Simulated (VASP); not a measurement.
# Lattice of GeRh across functionals and dispersion corrections

Wanted: equilibrium cells of GeRh at many levels, with their cost. The levels: LDA, PBEsol, r2SCAN, r2SCAN + rVV10, SCAN and rev-vdW-DF2. The start is a computed cell from the Materials Project.

Calculated with VASP 6.6.1; LDA; plane waves and PAW (Ge_d, Rh_pv), in the first sound run; inputs show where later runs differ.

**1. Set-up**

Before any relaxation, the start is as follows. It takes space group P2_13 (No. 198, cubic). The conventional cell has a = 4.908 Å, b = 4.908 Å, c = 4.908 Å, α = 90.00°, β = 90.00°, γ = 90.00°. Ge has 4 Rh at 2.42 to 2.47 Å nearest. Rh has 4 Ge at 2.42 to 2.47 Å nearest. Farther neighbours are not listed.

**2. Relaxation with LDA**

Properties are meant for the cell that this level of theory prefers, so cell and atoms are relaxed first (ISIF = 3) until forces and stress are small; EDIFFG sets the threshold. LDA, the lowest rung, knows the local density alone.

Contents of INCAR:

```
SYSTEM = GeRh
PREC = Accurate
ENCUT = 520
EDIFF = 1E-06
NELM = 100
ISMEAR = -1
SIGMA = 0.05
LREAL = .FALSE.
ALGO = Normal
GGA = CA
NBANDS = 71
LASPH = .TRUE.
LORBIT = 11
LWAVE = .FALSE.
LCHARG = .FALSE.
KPAR = 8
IBRION = 2
NSW = 60
ISIF = 3
EDIFFG = -0.01
```

Contents of POSCAR:

```
GeRh
1.0
    4.9083890300      0.0000000000      0.0000000000
    0.0000000000      4.9083890300      0.0000000000
    0.0000000000      0.0000000000      4.9083890300
Ge Rh
4 4
Direct
    0.1662818700      0.3337181300      0.6662818700
    0.3337181300      0.6662818700      0.1662818700
    0.6662818700      0.1662818700      0.3337181300
    0.8337181300      0.8337181300      0.8337181300
    0.8822094400      0.6177905600      0.3822094400
    0.6177905600      0.3822094400      0.8822094400
    0.3822094400      0.8822094400      0.6177905600
    0.1177905600      0.1177905600      0.1177905600
```

Contents of KPOINTS:

```
Automatic mesh
0
Gamma
6 6 6
0 0 0
```

PAW data sets: Ge_d and Rh_pv (PBE family, release 64).

The run is started by

```console
mpirun -np 8 vasp_std
```

Log:

```text
[banner, memory and clock lines left out]
running    8 mpi-ranks, on    1 nodes
 distrk:  each k-point on    1 cores,    8 groups
 distr:  one band on    1 cores,    1 groups

 POSCAR found type information on POSCAR GeRh
 POSCAR found :  2 types and       8 ions
|                                                                             |
|           W    W    AA    RRRRR   N    N  II  N    N   GGGG   !!!           |
|           W    W   A  A   R    R  NN   N  II  NN   N  G    G  !!!           |
|           W    W  A    A  R    R  N N  N  II  N N  N  G       !!!           |
|           W WW W  AAAAAA  RRRRR   N  N N  II  N  N N  G  GGG   !            |
|           WW  WW  A    A  R   R   N   NN  II  N   NN  G    G                |
|           W    W  A    A  R    R  N    N  II  N    N   GGGG   !!!           |
|                                                                             |
|     For optimal performance we recommend to set                             |
|       NCORE = 2 up to number-of-cores-per-socket                            |
|     NCORE specifies how many cores store one orbital (NPAR=cpu/NCORE).      |
|     This setting can greatly improve the performance of VASP for DFT.       |
|     The default, NCORE=1 might be grossly inefficient on modern             |
|     multi-core architectures or massively parallel machines. Do your        |
|     Unfortunately you need to use the default for GW and RPA                |
|     calculations (for HF NCORE is supported but not extensively tested      |
|     yet).                                                                   |
|                                                                             |

|                                                                             |
|               ----> ADVICE to this user running VASP <----                  |
|                                                                             |
|     You enforced a specific xc type in the INCAR file but a different       |
|     [... a line on the potential file left out ...]
|     I HOPE YOU KNOW WHAT YOU ARE DOING!                                     |
|                                                                             |

 LDA part: xc-table for (Slater(with rela. corr.)+CA(PZ))
 , standard interpolation
 POSCAR, INCAR and KPOINTS ok, starting setup
 FFT: planning ... GRIDC
 FFT: planning ... GRID_SOFT
 FFT: planning ... GRID
 WAVECAR not read
 entering main loop
       N       E                     dE             d eps       ncg     rms          rms(c)
DAV:   1     0.177790879233E+04    0.17779E+04   -0.55116E+04  4829   0.431E+03
DAV:   2     0.244426197374E+03   -0.15335E+04   -0.14765E+04  3408   0.119E+03
DAV:   3    -0.399354001875E+02   -0.28436E+03   -0.27233E+03  3493   0.286E+02
DAV:   4    -0.614608888404E+02   -0.21525E+02   -0.21027E+02  3968   0.846E+01
DAV:   5    -0.621104984769E+02   -0.64961E+00   -0.64870E+00  3693   0.166E+01    0.224E+01
DAV:   6    -0.605132375078E+02    0.15973E+01   -0.85337E+00  3921   0.157E+01    0.673E+00
DAV:   7    -0.601156477044E+02    0.39759E+00   -0.14252E+00  4124   0.914E+00    0.567E+00
DAV:   8    -0.600118062160E+02    0.10384E+00   -0.42042E-01  3940   0.342E+00    0.682E-01
DAV:   9    -0.600109831009E+02    0.82312E-03   -0.34904E-02  4371   0.157E+00    0.391E-01
DAV:  10    -0.600099902881E+02    0.99281E-03   -0.44562E-03  4497   0.596E-01    0.866E-02
DAV:  11    -0.600099502077E+02    0.40080E-04   -0.46799E-04  3793   0.148E-01    0.351E-02
DAV:  12    -0.600099530452E+02   -0.28375E-05   -0.38429E-05  4267   0.491E-02    0.861E-03
DAV:  13    -0.600099527126E+02    0.33254E-06   -0.24895E-06  2541   0.135E-02
   1 F= -.60009953E+02 E0= -.60004489E+02  d E =-.600100E+02
 curvature:   0.00 expect dE= 0.000E+00 dE for cont linesearch  0.000E+00
 trial: gam= 0.00000 g(F)=  0.558E-03 g(S)=  0.410E+00 ort = 0.000E+00 (trialstep = 0.100E+01)
 search vector abs. value=  0.410E+00
 bond charge predicted
       N       E                     dE             d eps       ncg     rms          rms(c)
DAV:   1    -0.757583111804E+02   -0.15748E+02   -0.22741E+02  4156   0.116E+02    0.375E+01
DAV:   2    -0.624159411620E+02    0.13342E+02   -0.57492E+01  3513   0.492E+01    0.117E+01
DAV:   3    -0.604578496120E+02    0.19581E+01   -0.43461E+00  4263   0.192E+01    0.535E+00
DAV:   4    -0.598863017881E+02    0.57155E+00   -0.13179E+00  4440   0.807E+00    0.238E+00
DAV:   5    -0.598474364988E+02    0.38865E-01   -0.13229E-01  3902   0.334E+00    0.115E+00
DAV:   6    -0.598414435910E+02    0.59929E-02   -0.19058E-02  3881   0.962E-01    0.235E-01
DAV:   7    -0.598408991586E+02    0.54443E-03   -0.18176E-03  4103   0.295E-01    0.452E-02
DAV:   8    -0.598408551678E+02    0.43991E-04   -0.14823E-04  4341   0.123E-01    0.160E-02
DAV:   9    -0.598408515311E+02    0.36367E-05   -0.23989E-05  4263   0.433E-02    0.621E-03
DAV:  10    -0.598408511385E+02    0.39258E-06   -0.48829E-06  3545   0.232E-02
   2 F= -.59840851E+02 E0= -.59836266E+02  d E =0.169102E+00
[... from here on, the cycles between the ionic steps are left out ...]
   3 F= -.60087783E+02 E0= -.60082703E+02  d E =-.778301E-01
   4 F= -.60087788E+02 E0= -.60082720E+02  d E =-.778357E-01
   5 F= -.60096441E+02 E0= -.60091372E+02  d E =-.865286E-02
   6 F= -.60116615E+02 E0= -.60111502E+02  d E =-.288263E-01
   7 F= -.60134899E+02 E0= -.60129531E+02  d E =-.471110E-01
   8 F= -.60108107E+02 E0= -.60102284E+02  d E =0.267929E-01
   9 F= -.60136318E+02 E0= -.60130871E+02  d E =-.141873E-02
  10 F= -.60136318E+02 E0= -.60130876E+02  d E =-.141849E-02
  11 F= -.60136320E+02 E0= -.60130874E+02  d E =-.142009E-02
  12 F= -.60136319E+02 E0= -.60130876E+02  d E =-.141982E-02
  13 F= -.60136955E+02 E0= -.60131428E+02  d E =-.635908E-03
  14 F= -.60136960E+02 E0= -.60131438E+02  d E =-.640567E-03
  15 F= -.60137076E+02 E0= -.60131540E+02  d E =-.115830E-03
  16 F= -.60137122E+02 E0= -.60131593E+02  d E =-.162523E-03
  17 F= -.60137303E+02 E0= -.60131763E+02  d E =-.180303E-03
  18 F= -.60137719E+02 E0= -.60132148E+02  d E =-.596431E-03
  19 F= -.60138048E+02 E0= -.60132414E+02  d E =-.925487E-03
  20 F= -.60138092E+02 E0= -.60132437E+02  d E =-.442831E-04
  21 F= -.60138090E+02 E0= -.60132432E+02  d E =-.419212E-04
  22 F= -.60138092E+02 E0= -.60132436E+02  d E =-.439800E-04
  23 F= -.60138091E+02 E0= -.60132435E+02  d E =-.434481E-04
  24 F= -.60138139E+02 E0= -.60132471E+02  d E =-.478143E-04
 trial-energy change:   -0.000048  1 .order   -0.000047   -0.000059   -0.000036
 step:   1.5381(harm=  1.5381)  dis= 0.00080  next Energy=   -60.138167 (dE=-0.756E-04)
 bond charge predicted
       N       E                     dE             d eps       ncg     rms          rms(c)
DAV:   1    -0.601378493206E+02    0.29044E-03   -0.28023E-02  4195   0.137E+00    0.403E-02
DAV:   2    -0.601380727383E+02   -0.22342E-03   -0.24173E-03  3798   0.293E-01    0.179E-02
DAV:   3    -0.601380716337E+02    0.11046E-05   -0.32769E-05  4513   0.385E-02    0.113E-02
DAV:   4    -0.601380700185E+02    0.16152E-05   -0.29686E-06  2562   0.137E-02    0.509E-03
DAV:   5    -0.601380697233E+02    0.29519E-06   -0.88088E-07  1832   0.611E-03
  25 F= -.60138070E+02 E0= -.60132383E+02  d E =0.215898E-04
 curvature:  -0.93 expect dE=-0.102E-04 dE for cont linesearch -0.127E-06
 trial: gam= 0.21089 g(F)=  0.220E-06 g(S)=  0.108E-04 ort =-0.403E-05 (trialstep = 0.784E+00)
 search vector abs. value=  0.146E-04
 reached required accuracy - stopping structural energy minimisation
```

It took 3.4 min on 8 MPI ranks of Intel Xeon 6975P-C (Granite Rapids), shared host; peak memory 2.6 GiB.

The logs omit lines about the potential files and the build; timing stands in the text.

OUTCAR, selected parts (step 2):

```text
ion  position               nearest neighbor table
   1  0.166  0.334  0.666-   5 2.42   6 2.47   7 2.47   8 2.47   7 2.90   6 2.90   8 2.90
   2  0.334  0.666  0.166-   6 2.42   5 2.47   7 2.47   8 2.47   5 2.90   8 2.90   7 2.90
   3  0.666  0.166  0.334-   7 2.42   6 2.47   5 2.47   8 2.47   5 2.90   8 2.90   6 2.90
   4  0.834  0.834  0.834-   8 2.42   6 2.47   7 2.47   5 2.47   7 2.90   6 2.90   5 2.90
   5  0.882  0.618  0.382-   1 2.42   2 2.47   3 2.47   4 2.47   3 2.90   2 2.90   4 2.90   8 3.01
                             6 3.01   6 3.01   8 3.01   7 3.01   7 3.01
   6  0.618  0.382  0.882-   2 2.42   1 2.47   3 2.47   4 2.47   1 2.90   4 2.90   3 2.90   8 3.01
                             5 3.01   5 3.01   7 3.01   7 3.01   8 3.01
   7  0.382  0.882  0.618-   3 2.42   2 2.47   1 2.47   4 2.47   1 2.90   4 2.90   2 2.90   8 3.01
                             8 3.01   5 3.01   6 3.01   6 3.01   5 3.01
   8  0.118  0.118  0.118-   4 2.42   2 2.47   3 2.47   1 2.47   3 2.90   2 2.90   1 2.90   5 3.01
                             6 3.01   7 3.01   7 3.01   5 3.01   6 3.01

  LATTYP: Found a simple cubic cell.
 ALAT       =     4.9083890300

 Subroutine GETGRP returns: Found 12 space group operations
 (whereof  3 operations were pure point group operations)

The static configuration has the point symmetry C_3 .
 The point group associated with its full space group is T   .

 Found     24 irreducible k-points:

   k-points           NKPTS =     24   k-points in BZ     NKDIM =     24   number of bands    NBANDS=     71

   dimension x,y,z NGX =    40 NGY =   40 NGZ =   40
   dimension x,y,z NGXF=    80 NGYF=   80 NGZF=   80

   ENCUT  =  520.0 eV  38.22 Ry    6.18 a.u.   9.13  9.13  9.13*2*pi/ulx,y,z

   NELECT =     116.0000    total number of electrons

 k-points in reciprocal lattice and weights: Automatic mesh
   0.00000000  0.00000000  0.00000000       0.005
   0.16666667  0.00000000  0.00000000       0.028
   0.33333333  0.00000000  0.00000000       0.028
   0.50000000  0.00000000  0.00000000       0.014
   0.16666667  0.16666667  0.00000000       0.056
   0.33333333  0.16666667  0.00000000       0.056
  -0.16666667  0.33333333  0.00000000       0.056
   0.50000000  0.16666667  0.00000000       0.028
  -0.16666667  0.50000000  0.00000000       0.028
[...]
0.50000000  0.50000000  0.33333333       0.028
   0.50000000  0.50000000  0.50000000       0.005

 average (electrostatic) potential at core
       1 -68.1564       2 -68.1564       3 -68.1564       4 -68.1564       5 -71.3100
       6 -71.3100       7 -71.3100       8 -71.3100

 E-fermi :  10.8244

 k-point     1 :       0.0000    0.0000    0.0000
  band No.  band energies     occupation
    ...
     55       9.6214      2.00000
     56       9.6214      2.00000
     57      10.6155      1.96980
     58      10.6155      1.96980
     59      10.6155      1.96980
     60      12.7290      0.00000
     61      12.7290      0.00000
     62      12.7290      0.00000
     63      14.2954      0.00000
     64      14.2954      0.00000
    ...

 k-point     2 :       0.1667    0.0000    0.0000
  band No.  band energies     occupation
    ...
     54       9.4353      2.00000
     55       9.5440      2.00000
     56       9.9720      2.00000
     57      10.3734      1.99976
     58      10.5187      1.99559
     59      11.2610      0.00032
     60      12.3412      0.00000
     61      12.6244      0.00000
     62      12.8830      0.00000
     63      13.6221      0.00000
    ...

 k-point     3 :       0.3333    0.0000    0.0000
  band No.  band energies     occupation
    ...
     54       9.2605      2.00000
     55       9.6610      2.00000
     56       9.8282      2.00000
     57      10.2193      1.99999
     58      10.2832      1.99996
     59      11.8972      0.00000
     60      12.1699      0.00000
     61      12.3355      0.00000
     62      12.8224      0.00000
     63      13.3935      0.00000
    ...

  Total       -0.0243832     -0.0243832     -0.0243832     -0.0000000     -0.0000000      0.0000000
  in kB       -0.3501522     -0.3501522     -0.3501522     -0.0000000     -0.0000000      0.0000000
  external PRESSURE =      -0.3501522 kB  Pullay stress =       0.0000000 kB

  energy-cutoff  :      520.00
  volume of cell :      111.57
      direct lattice vectors                 reciprocal lattice vectors
     4.814093399 -0.000000000 -0.000000000     0.207723431 -0.000000000 -0.000000000
     0.000000000  4.814093399 -0.000000000     0.000000000  0.207723431  0.000000000
     0.000000000 -0.000000000  4.814093399     0.000000000  0.000000000  0.207723431

 POSITION                                       TOTAL-FORCE (eV/Angst)
 -----------------------------------------------------------------------------------
      0.77816      1.62889      3.18521        -0.000558      0.000558     -0.000558
      1.62889      3.18521      0.77816         0.000558     -0.000558     -0.000558
      3.18521      0.77816      1.62889        -0.000558     -0.000558      0.000558
      4.03593      4.03593      4.03593         0.000558      0.000558      0.000558
      4.17857      3.04257      1.77153        -0.000261      0.000261     -0.000261
      3.04257      1.77153      4.17857         0.000261     -0.000261     -0.000261
      1.77153      4.17857      3.04257        -0.000261     -0.000261      0.000261
      0.63552      0.63552      0.63552         0.000261      0.000261      0.000261
 -----------------------------------------------------------------------------------
    total drift:                               -0.000001      0.000000      0.000000

  FREE ENERGIE OF THE ION-ELECTRON SYSTEM (eV)
  ---------------------------------------------------
  free  energy   TOTEN  =       -60.1380697233 eV

  energy  without entropy=      -60.1266958359  energy(sigma->0) =      -60.13238278

 reached required accuracy - stopping structural energy minimisation

 total charge
# of ion       s       p       d       tot
------------------------------------------
    1        1.111   1.193  10.128  12.432
    2        1.111   1.193  10.128  12.432
    3        1.111   1.193  10.128  12.432
    4        1.111   1.193  10.128  12.432
    5        0.319   6.297   7.364  13.980
    6        0.319   6.297   7.364  13.980
    7        0.319   6.297   7.364  13.980
    8        0.319   6.297   7.364  13.980
--------------------------------------------------
tot          5.720  29.963  69.968 105.650

[... 3 further parts left out ...]
```

The PAW data sets were made with PBE, though LDA sets exist; this is a small mismatch. The run keeps the 12 symmetry operations of its start, so it cannot find a distortion of lower symmetry.

Step by step (22 of 25):

```csv
step,energy less that of the first step (eV),largest force (eV/Å),pressure (GPa),volume (Å³)
1,0.0000,0.0410,-6.45,118.25
2,0.1691,0.7207,13.49,108.36
3,-0.0778,0.2101,-0.28,114.56
4,-0.0778,0.2187,0.01,114.44
6,-0.1067,0.1380,0.19,113.35
7,-0.1249,0.0722,0.74,111.74
8,-0.0982,0.1096,-4.24,114.05
9,-0.1264,0.0355,-0.25,112.16
10,-0.1264,0.0383,-0.08,112.13
11,-0.1264,0.0360,-0.24,112.15
12,-0.1264,0.0375,-0.12,112.14
14,-0.1270,0.0298,-0.09,112.01
15,-0.1271,0.0320,0.39,111.68
16,-0.1272,0.0318,0.25,111.82
17,-0.1273,0.0261,0.26,111.81
18,-0.1278,0.0175,0.11,111.77
19,-0.1281,0.0217,-0.13,111.69
20,-0.1281,0.0208,0.01,111.57
22,-0.1281,0.0205,0.00,111.56
23,-0.1281,0.0210,0.02,111.55
24,-0.1282,0.0120,0.02,111.56
25,-0.1281,0.0010,-0.04,111.57
```

```csv
"conventional cell, symmetrised",before,after,change
a (Å),4.908,4.814,-1.9 %
b (Å),4.908,4.814,-1.9 %
c (Å),4.908,4.814,-1.9 %
volume (Å³/atom),14.78,13.95,-5.7 %
```

The atoms that moved most (Å, as changes of fractional coordinates times the final cell):

```csv
atom,dx,dy,dz,length
Rh8,0.068,0.068,0.068,0.119
Rh7,-0.068,-0.068,0.068,0.119
Rh5,-0.068,0.068,-0.068,0.119
Rh6,0.068,-0.068,-0.068,0.119
Ge2,0.022,-0.022,-0.022,0.039
Ge3,-0.022,-0.022,0.022,0.039
Ge1,-0.022,0.022,-0.022,0.039
Ge4,0.022,0.022,0.022,0.039
```

The relaxed structure:

```
Ge Rh
1.0
     4.81409    0.00000    0.00000
     0.00000    4.81409    0.00000
     0.00000    0.00000    4.81409
Ge Rh
4 4
Direct
  0.16164 0.33836 0.66164
  0.33836 0.66164 0.16164
  0.66164 0.16164 0.33836
  0.83836 0.83836 0.83836
  0.86799 0.63201 0.36799
  0.63201 0.36799 0.86799
  0.36799 0.86799 0.63201
  0.13201 0.13201 0.13201
```

This step gave:

* electrons: 116
* bands: 71
* irreducible k-points: 24
* symmetry operations: 12
* free energy (TOTEN): -60.1381 eV
* energy at zero smearing: -60.1324 eV
* Fermi energy: 10.82 eV
* pressure: -0.03502 GPa
* metallic: yes
* SCF cycles over all ionic steps: 164

It ends with a largest force of 0.001 eV/Å and a pressure of -0.04 GPa. The conventional cell has a = 4.814 Å.

(Continued in part 2 of 3.)

[Lines on the potential files, build, host, timing and source positions are cut from VASP's logs without a mark.]

[Logs are printed without paths, hosts, clocks, repeated set-up lines and the standing remarks that a program may print on its own settings, such as how far it seeks lower states.]

[Hosts, paths, dates, database ids (printed as entryN), source tags and the programs' standing remarks are cut or masked in the printed files.]

[A measured line is paired with the nearest computed mode of its activity, which favours agreement.]

[In band tables of VASP the shares of atoms and orbitals are scaled to a sum of 1 inside the atoms' spheres.]
